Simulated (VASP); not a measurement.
# SrCuSi (P-6m2) in VASP: further runs, part 2 of 2

VASP 6.6.1. The steps go on from the part before.

## 3. Single point, PBEsol

Input file INCAR:

```
  PREC = Accurate
  ENCUT = 600
  EDIFF = 1E-6
  ISMEAR = -1
  SIGMA = 0.1
  LREAL = False
  LASPH = True
  NELM = 120
  ALGO = Normal
  ISIF = 2
  LWAVE = False
  LCHARG = False
  GGA = PS
  NBANDS = 20
  GGA_COMPAT = False
```

Input file KPOINTS:

```
regular mesh
0
Gamma
  7 7 6
```

Input file POSCAR:

```
SrCuSi
1.0
    4.0896135700      0.0000000000      0.0000000000
   -2.0448067900      3.5417092400      0.0000000000
    0.0000000000      0.0000000000      4.6678624300
Sr Si Cu
1 1 1
Direct
    0.0000000000      0.0000000000      0.0000000000
    0.6666666667      0.3333333333      0.5000000000
    0.3333333333      0.6666666667      0.5000000000
```

Potentials or basis: VASP PAW PBE potentials, release 64 (Sr_sv, Si, Cu).

Command:

```sh
$ cat potpaw_PBE.64/Sr_sv/POTCAR potpaw_PBE.64/Si/POTCAR potpaw_PBE.64/Cu/POTCAR > POTCAR
$ mpirun -np 1 vasp_std > vasp.out
```

OUTCAR:

```text
PREC = Accurate
   ENCUT = 600
   EDIFF = 1E-6
   ISMEAR = -1
   LREAL = False
   LASPH = True
   NELM = 120
   ISIF = 2
   GGA = PS

 ion  position               nearest neighbor table
   1  0.000  0.000  0.000-   3 3.32   3 3.32   2 3.32   2 3.32   2 3.32   2 3.32   3 3.32   3 3.32
                             2 3.32   3 3.32   2 3.32   3 3.32
   2  0.667  0.333  0.500-   3 2.36   3 2.36   3 2.36   1 3.32   1 3.32   1 3.32   1 3.32   1 3.32
                             1 3.32
   3  0.333  0.667  0.500-   2 2.36   2 2.36   2 2.36   1 3.32   1 3.32   1 3.32   1 3.32   1 3.32
                             1 3.32

  LATTYP: Found a hexagonal cell.
 ALAT       =     4.0896135700
 C/A-ratio  =     1.1413944986

  Lattice vectors:

 A1 = (   4.0896135700,   0.0000000000,   0.0000000000)
 A2 = (  -2.0448067900,   3.5417092400,   0.0000000000)
 A3 = (   0.0000000000,   0.0000000000,   4.6678624300)

Analysis of symmetry for initial positions (statically):
=====================================================================
 Subroutine PRICEL returns:
 Original cell was already a primitive cell.

 Routine SETGRP: Setting up the symmetry group for a
 hexagonal supercell.

 Subroutine GETGRP returns: Found 12 space group operations
 (whereof 12 operations were pure point group operations)
 out of a pool of 24 trial point group operations.

The static configuration has the point symmetry D_3h.

Analysis of symmetry for dynamics (positions and initial velocities):
=====================================================================
 Subroutine PRICEL returns:
 Original cell was already a primitive cell.

 Routine SETGRP: Setting up the symmetry group for a
 hexagonal supercell.

 Subroutine GETGRP returns: Found 12 space group operations
 (whereof 12 operations were pure point group operations)
 out of a pool of 24 trial point group operations.

The dynamic configuration has the point symmetry D_3h.

[... 116 lines left out ...]
   EFERMI_NEDOS =   21; number of points for ismear=-14 and -15
   IALGO  =     38    algorithm
   IMIX   =      4    mixing-type and parameters
     AMIX     =   0.40;   BMIX     =  1.00
     AMIX_MAG =   1.60;   BMIX_MAG =  1.00
  volume/ion in A,a.u.               =      22.54       152.09
  Fermi-wavevector in a.u.,A,eV,Ry     =   1.175034  2.220492 18.785630  1.380705
  Thomas-Fermi vector in A             =   2.311421
   LORBIT       =      0    0 simple, 1 ext, 2 COOP (PROOUT), +10 PAW based schemes
   GGA     = PS    functional components
   LHFCALC =     F    Hartree Fock is set to
   AEXX    =    0.0000 exact exchange contribution
   IVDW    =     0    specifies the selected vdW correction
   LEPSILON=     F    determine dielectric tensor
   LRPA    =     F    only Hartree local field effects (RPA)
 non-spin polarized calculation
  energy-cutoff  :      600.00
  volume of cell :       67.61
 maximum number of plane-waves:      2281
 NGX is ok and might be reduce to    36
   NGX = 17   NGY = 17   NGZ = 19

 number of electron      25.0000012 magnetization

 Free energy of the ion-electron system (eV)
  ---------------------------------------------------
  ext. energy  EPLUGINS =         0.00000000
  ---------------------------------------------------
  free energy    TOTEN  =       -12.94017049 eV

  energy without entropy =      -12.87655725  energy(sigma->0) =      -12.90836387

 E-fermi :   4.1266     XC(G=0):  -9.8388

 val. band max:        4.1141784399   @ k =   0.4286   0.0000   0.0000
 cond. band min:       4.1360983060   @ k =   0.1429   0.0000   0.1667
 fundamental gap:      0.0219198661
 Fermi energy:         4.1266353848

 k-point     1 :       0.0000    0.0000    0.0000
  band No.  band energies     occupation
      1     -30.7286      2.00000
      2     -12.7578      2.00000
      3     -12.7173      2.00000
      4     -12.7173      2.00000
      5      -4.6272      2.00000
      6       0.3994      2.00000
[... 541 lines left out ...]
     19      10.5331      0.00000
     20      11.2114      0.00000

 [... further k-points ...]

------------------------ aborting loop because EDIFF is reached ----------------------------------------

  FORCE on cell =-STRESS in cart. coord.  units (eV):
  Direction    XX          YY          ZZ          XY          YZ          ZX
  --------------------------------------------------------------------------------------
  -------------------------------------------------------------------------------------
  Total       -0.6737114     -0.6737114     -0.4944121      0.0000000     -0.0000000      0.0000000
  in kB      -15.9650867    -15.9650866    -11.7161908      0.0000000     -0.0000000      0.0000000
  external PRESSURE =     -14.5487880 kB  Pullay stress =       0.0000000 kB

 VOLUME and BASIS-vectors are now :
 -----------------------------------------------------------------------------
  energy-cutoff  :      600.00
  volume of cell :       67.61
      direct lattice vectors                 reciprocal lattice vectors
     4.089613570  0.000000000  0.000000000     0.244521880  0.141174774  0.000000000
    -2.044806790  3.541709240  0.000000000     0.000000000  0.282349547  0.000000000
     0.000000000  0.000000000  4.667862430     0.000000000  0.000000000  0.214230821

 POSITION                                       TOTAL-FORCE (eV/Angst)
 -----------------------------------------------------------------------------------
      0.00000      0.00000      0.00000        -0.000000      0.000000      0.000000
      2.04481      1.18057      2.33393         0.000000     -0.000000      0.000000
     -0.00000      2.36114      2.33393        -0.000000      0.000000      0.000000
 -----------------------------------------------------------------------------------
    total drift:                                0.000001     -0.000001     -0.000000

  FREE ENERGIE OF THE ION-ELECTRON SYSTEM (eV)
  ---------------------------------------------------
  free  energy   TOTEN  =       -12.9401704915 eV

  energy  without entropy=      -12.8765572540  energy(sigma->0) =      -12.90836387
```

OSZICAR:

```text
N       E                     dE             d eps       ncg     rms          rms(c)
DAV:   1     0.170202842690E+03    0.17020E+03   -0.12135E+04  1280   0.148E+03
DAV:   2    -0.287186182938E+01   -0.17307E+03   -0.16502E+03  1324   0.321E+02
DAV:   3    -0.149902644157E+02   -0.12118E+02   -0.11745E+02  1712   0.843E+01
DAV:   4    -0.155644065657E+02   -0.57414E+00   -0.57098E+00  2176   0.146E+01
DAV:   5    -0.155768121215E+02   -0.12406E-01   -0.12400E-01  1660   0.177E+00    0.291E+01
DAV:   6    -0.198383539247E+02   -0.42615E+01   -0.11817E+02  1512   0.206E+02    0.176E+01
DAV:   7    -0.131893488863E+02    0.66490E+01   -0.20788E+01  1484   0.743E+01    0.651E+00
DAV:   8    -0.132372961960E+02   -0.47947E-01   -0.54206E+00  1876   0.441E+01    0.659E+00
DAV:   9    -0.129572033255E+02    0.28009E+00   -0.28490E+00  1636   0.344E+01    0.165E+00
DAV:  10    -0.129403245721E+02    0.16879E-01   -0.15144E-01  1984   0.709E+00    0.814E-01
DAV:  11    -0.129407725384E+02   -0.44797E-03   -0.15474E-02  2056   0.202E+00    0.680E-01
DAV:  12    -0.129404278587E+02    0.34468E-03   -0.19232E-03  1956   0.619E-01    0.235E-01
DAV:  13    -0.129402742795E+02    0.15358E-03   -0.17904E-04  2080   0.226E-01    0.140E-01
DAV:  14    -0.129401898894E+02    0.84390E-04   -0.12248E-04  2048   0.207E-01    0.600E-02
DAV:  15    -0.129401696436E+02    0.20246E-04   -0.82850E-05  2028   0.181E-01    0.169E-02
DAV:  16    -0.129401708513E+02   -0.12077E-05   -0.11582E-05  1880   0.378E-02    0.744E-03
DAV:  17    -0.129401704915E+02    0.35979E-06   -0.35106E-07   832   0.140E-02
   1 F= -.12940170E+02 E0= -.12908364E+02  d E =-.636132E-01
```

Wall time 2 min (1 thread of Intel Xeon 8481C, shared host); peak memory 0.25 GiB.

What came out:

- Free energy: -12.9402 eV
- Pressure: -1.5 GPa
- Band gap on the k mesh: zero (an odd number of electrons rules out a gap without spin polarisation)

Caveat: the PAW data sets were made with another functional, which shifts forces and pressure a little.

The gap in the log of VASP goes by the Fermi energy; the results here count the filled bands.